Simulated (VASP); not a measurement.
# MgF2: NMR shieldings

Aim: NMR shielding tensors and field gradients of MgF2. The cell has space group Pa-3. The start is a cell from a database of measured crystal structures.

Program: VASP 6.6.1. Level of theory: LDA; plane waves and PAW (Mg, F), in the first sound run; inputs show where later runs differ. Results are calculated unless marked as measured.

### 1. The structure

It takes space group Pa-3 (No. 205, cubic). The conventional cell has a = 4.761 Å, b = 4.761 Å, c = 4.761 Å, α = 90.00°, β = 90.00°, γ = 90.00°. Nearest to Mg lie 6 F at 1.95 Å. Nearest to F lie 3 Mg at 1.95 Å. Farther neighbours and most contacts between anions are not listed.

As a file:

```
Mg F
1.0
     4.76150    0.00000    0.00000
     0.00000    4.76150    0.00000
     0.00000    0.00000    4.76150
Mg F
4 8
Cartesian
  0.0000 2.3807 2.3807
  2.3807 2.3807 0.0000
  2.3807 0.0000 2.3807
  0.0000 0.0000 0.0000
  1.6432 0.7376 4.0239
  0.7376 4.0239 1.6432
  4.0239 1.6432 0.7376
  3.1183 3.1183 3.1183
  3.1183 4.0239 0.7376
  4.0239 0.7376 3.1183
  0.7376 3.1183 4.0239
  1.6432 1.6432 1.6432
```

### 2. Ground state

The next steps need an insulator, so the gap is checked first.

The input, INCAR:

```
SYSTEM = MgF2
PREC = Accurate
ENCUT = 520
EDIFF = 1E-07
NELM = 100
ISMEAR = 0
SIGMA = 0.01
LREAL = .FALSE.
ALGO = Normal
GGA = CA
NBANDS = 44
LORBIT = 11
LWAVE = .FALSE.
LCHARG = .FALSE.
KPAR = 4
```

The input, POSCAR:

```
MgF2
1.0
    4.7615000000      0.0000000000      0.0000000000
    0.0000000000      4.7615000000      0.0000000000
    0.0000000000      0.0000000000      4.7615000000
Mg F
4 8
Direct
    0.0000000000      0.5000000000      0.5000000000
    0.5000000000      0.5000000000      0.0000000000
    0.5000000000      0.0000000000      0.5000000000
    0.0000000000      0.0000000000      0.0000000000
    0.3451000000      0.1549000000      0.8451000000
    0.1549000000      0.8451000000      0.3451000000
    0.8451000000      0.3451000000      0.1549000000
    0.6549000000      0.6549000000      0.6549000000
    0.6549000000      0.8451000000      0.1549000000
    0.8451000000      0.1549000000      0.6549000000
    0.1549000000      0.6549000000      0.8451000000
    0.3451000000      0.3451000000      0.3451000000
```

The input, KPOINTS:

```
Automatic mesh
0
Gamma
4 4 4
0 0 0
```

The projector-augmented-wave data sets are Mg and F (PBE family, release 64).

The run is started by

```sh
mpirun -np 4 vasp_std
```

The log of the run:

```text
[banner, memory and clock lines left out]
running    4 mpi-ranks, on    1 nodes
 distrk:  each k-point on    1 cores,    4 groups
 distr:  one band on    1 cores,    1 groups

 POSCAR found type information on POSCAR MgF
 POSCAR found :  2 types and      12 ions
|                                                                             |
|               ----> ADVICE to this user running VASP <----                  |
|                                                                             |
|     You enforced a specific xc type in the INCAR file but a different       |
|     [... a line on the potential file left out ...]
|     I HOPE YOU KNOW WHAT YOU ARE DOING!                                     |
|                                                                             |

 LDA part: xc-table for (Slater(with rela. corr.)+CA(PZ))
 , standard interpolation
 POSCAR, INCAR and KPOINTS ok, starting setup
 FFT: planning ... GRIDC
 FFT: planning ... GRID_SOFT
 FFT: planning ... GRID
 WAVECAR not read
 entering main loop
       N       E                     dE             d eps       ncg     rms          rms(c)
DAV:   1     0.348603822811E+03    0.34860E+03   -0.36707E+04  1024   0.141E+03
DAV:   2    -0.575026176564E+02   -0.40611E+03   -0.39981E+03  1180   0.327E+02
DAV:   3    -0.731874913430E+02   -0.15685E+02   -0.15641E+02  1188   0.625E+01
DAV:   4    -0.732765462948E+02   -0.89055E-01   -0.89022E-01  1160   0.537E+00
DAV:   5    -0.732769722832E+02   -0.42599E-03   -0.42595E-03  1124   0.370E-01    0.123E+01
DAV:   6    -0.691534107162E+02    0.41236E+01   -0.13723E+01  1132   0.200E+01    0.385E+00
DAV:   7    -0.690608322160E+02    0.92579E-01   -0.21073E-01  1048   0.223E+00    0.246E+00
DAV:   8    -0.690135421811E+02    0.47290E-01   -0.55366E-02  1160   0.191E+00    0.281E-01
DAV:   9    -0.690127595690E+02    0.78261E-03   -0.48024E-03  1156   0.398E-01    0.816E-02
DAV:  10    -0.690127886397E+02   -0.29071E-04   -0.15470E-04  1076   0.774E-02    0.535E-03
DAV:  11    -0.690127887971E+02   -0.15733E-06   -0.22114E-06  1188   0.806E-03    0.246E-03
DAV:  12    -0.690127888122E+02   -0.15091E-07   -0.22052E-08   764   0.963E-04
   1 F= -.69012789E+02 E0= -.69012789E+02  d E =-.508001E-42
```

Wall time 12 s (4 MPI ranks of Intel Xeon Platinum 8259CL at 2.50GHz (Skylake/Cascade Lake), shared host); peak memory 0.76 GiB.

The logs omit lines about the potential files and the build; timing stands in the text.

From OUTCAR (step 2):

```text
ion  position               nearest neighbor table
   1  0.000  0.500  0.500-   6 1.95   7 1.95   8 1.95  10 1.95  11 1.95  12 1.95   2 3.37   3 3.37
                             4 3.37   2 3.37   4 3.37   3 3.37   4 3.37   4 3.37   2 3.37   3 3.37
   2  0.500  0.500  0.000-   5 1.95   7 1.95   8 1.95   9 1.95  11 1.95  12 1.95   1 3.37   3 3.37
                             4 3.37   1 3.37   3 3.37   3 3.37   4 3.37   3 3.37   1 3.37   4 3.37
   3  0.500  0.000  0.500-   5 1.95   6 1.95   8 1.95   9 1.95  10 1.95  12 1.95   1 3.37   2 3.37
                             4 3.37   2 3.37   4 3.37   1 3.37   2 3.37   2 3.37   1 3.37   4 3.37
   4  0.000  0.000  0.000-   5 1.95   6 1.95   7 1.95   9 1.95  10 1.95  11 1.95   1 3.37   2 3.37
                             3 3.37   1 3.37   3 3.37   1 3.37   2 3.37   1 3.37   2 3.37   3 3.37
   5  0.345  0.155  0.845-   2 1.95   3 1.95   4 1.95
   6  0.155  0.845  0.345-   1 1.95   3 1.95   4 1.95
   7  0.845  0.345  0.155-   1 1.95   2 1.95   4 1.95
   8  0.655  0.655  0.655-   1 1.95   2 1.95   3 1.95
   9  0.655  0.845  0.155-   2 1.95   3 1.95   4 1.95
  10  0.845  0.155  0.655-   1 1.95   3 1.95   4 1.95
  11  0.155  0.655  0.845-   1 1.95   2 1.95   4 1.95
  12  0.345  0.345  0.345-   1 1.95   2 1.95   3 1.95

  LATTYP: Found a simple cubic cell.
 ALAT       =     4.7615000000

 Subroutine GETGRP returns: Found 24 space group operations
 (whereof  6 operations were pure point group operations)

The static configuration has the point symmetry S_6 .
 The point group associated with its full space group is T_h .

 Found     11 irreducible k-points:

   k-points           NKPTS =     11   k-points in BZ     NKDIM =     11   number of bands    NBANDS=     44

   dimension x,y,z NGX =    36 NGY =   36 NGZ =   36
   dimension x,y,z NGXF=    72 NGYF=   72 NGZF=   72

   ENCUT  =  520.0 eV  38.22 Ry    6.18 a.u.   8.85  8.85  8.85*2*pi/ulx,y,z

   NELECT =      64.0000    total number of electrons

 k-points in reciprocal lattice and weights: Automatic mesh
   0.00000000  0.00000000  0.00000000       0.016
   0.25000000  0.00000000  0.00000000       0.094
   0.50000000  0.00000000  0.00000000       0.047
   0.25000000  0.25000000  0.00000000       0.188
   0.50000000  0.25000000  0.00000000       0.094
  -0.25000000  0.50000000  0.00000000       0.094
   0.50000000  0.50000000  0.00000000       0.047
   0.25000000  0.25000000  0.25000000       0.125
   0.50000000  0.25000000  0.25000000       0.188
   0.50000000  0.50000000  0.25000000       0.094
   0.50000000  0.50000000  0.50000000       0.016

 average (electrostatic) potential at core
       1 -35.6309       2 -35.6309       3 -35.6309       4 -35.6309       5 -75.8429
       6 -75.8429       7 -75.8429       8 -75.8429       9 -75.8429      10 -75.8429
      11 -75.8429      12 -75.8429

 E-fermi :   0.0981

 k-point     1 :       0.0000    0.0000    0.0000
  band No.  band energies     occupation
    ...
     28      -1.0406      2.00000
     29      -0.5297      2.00000
     30       0.0037      2.00000
     31       0.0037      2.00000
     32       0.0037      2.00000
     33       7.6083      0.00000
     34      13.2803      0.00000
     35      13.2803      0.00000
     36      13.2803      0.00000
     37      14.5345      0.00000
    ...

 k-point     2 :       0.2500    0.0000    0.0000
  band No.  band energies     occupation
    ...
     28      -0.7110      2.00000
     29      -0.6763      2.00000
     30      -0.1432      2.00000
     31      -0.0932      2.00000
     32      -0.0271      2.00000
     33       8.3464      0.00000
     34      11.8866      0.00000
     35      13.2458      0.00000
     36      13.6348      0.00000
     37      14.3470      0.00000
    ...

 k-point     3 :       0.5000    0.0000    0.0000
  band No.  band energies     occupation
    ...
     28      -0.9206      2.00000
     29      -0.3435      2.00000
     30      -0.3435      2.00000
     31      -0.1013      2.00000
     32      -0.1013      2.00000
     33      10.0004      0.00000
     34      10.0004      0.00000
     35      13.6320      0.00000
     36      13.6320      0.00000
     37      14.2186      0.00000
    ...

  Total        6.0475401      6.0475401      6.0475401     -0.0000000      0.0000000      0.0000000
  in kB       89.7548605     89.7548605     89.7548605     -0.0000000      0.0000000      0.0000000
  external PRESSURE =      89.7548605 kB  Pullay stress =       0.0000000 kB

  energy-cutoff  :      520.00
  volume of cell :      107.95
      direct lattice vectors                 reciprocal lattice vectors
     4.761500000  0.000000000  0.000000000     0.210017852  0.000000000  0.000000000
     0.000000000  4.761500000  0.000000000     0.000000000  0.210017852  0.000000000
     0.000000000  0.000000000  4.761500000     0.000000000  0.000000000  0.210017852

 POSITION                                       TOTAL-FORCE (eV/Angst)
 -----------------------------------------------------------------------------------
      0.00000      2.38075      2.38075        -0.000000      0.000000     -0.000000
      2.38075      2.38075      0.00000        -0.000000      0.000000     -0.000000
      2.38075      0.00000      2.38075        -0.000000      0.000000     -0.000000
      0.00000      0.00000      0.00000        -0.000000      0.000000     -0.000000
      1.64319      0.73756      4.02394        -0.026974      0.026974     -0.026974
      0.73756      4.02394      1.64319         0.026974     -0.026974     -0.026974
      4.02394      1.64319      0.73756        -0.026974     -0.026974      0.026974
      3.11831      3.11831      3.11831         0.026974      0.026974      0.026974
      3.11831      4.02394      0.73756         0.026974     -0.026974      0.026974
      4.02394      0.73756      3.11831        -0.026974      0.026974      0.026974
      0.73756      3.11831      4.02394         0.026974      0.026974     -0.026974
      1.64319      1.64319      1.64319        -0.026974     -0.026974     -0.026974
 -----------------------------------------------------------------------------------
    total drift:                                0.000000     -0.000000      0.000000

  FREE ENERGIE OF THE ION-ELECTRON SYSTEM (eV)
  ---------------------------------------------------
  free  energy   TOTEN  =       -69.0127888122 eV

  energy  without entropy=      -69.0127888122  energy(sigma->0) =      -69.01278881

 total charge
# of ion       s       p       d       tot
------------------------------------------
    1        0.141   0.188   0.096   0.425
    2        0.141   0.188   0.096   0.425
    3        0.141   0.188   0.096   0.425
    4        0.141   0.188   0.096   0.425
    5        1.725   4.431   0.000   6.155
    6        1.725   4.431   0.000   6.155
    7        1.725   4.431   0.000   6.155
    8        1.725   4.431   0.000   6.155
    9        1.725   4.431   0.000   6.155
   10        1.725   4.431   0.000   6.155
   11        1.725   4.431   0.000   6.155
   12        1.725   4.431   0.000   6.155
--------------------------------------------------
tot         14.363  36.197   0.385  50.945

[... 3 further parts left out ...]
```

The gap is read on the k-mesh alone, so it is an upper bound where the band edges lie off the mesh. The PAW data sets were made with PBE, though LDA sets exist; this is a small mismatch.

A gap read on the k-mesh alone can miss the band edges.

Numbers from this step:

- free energy (TOTEN): -69.0128 eV
- Fermi energy: 0.0981 eV
- pressure: 8.975 GPa
- gap on the k-mesh: 7.605 eV
- least direct gap on the k-mesh: 7.605 eV

The cell has a gap of 7.60 eV on this mesh and a pressure of +9.0 GPa, which holds the misfit of the given cell and coordinates with this functional, and any error of cutoff, mesh and data sets.

(Part 1 of 3 ends here.)

[Lines on the potential files, build, host, timing and source positions are cut from VASP's logs without a mark.]

[Logs are printed without paths, hosts, clocks, repeated set-up lines and the standing remarks that a program may print on its own settings, such as how far it seeks lower states.]

[Hosts, paths, dates, database ids (printed as entryN), source tags and the programs' standing remarks are cut or masked in the printed files.]
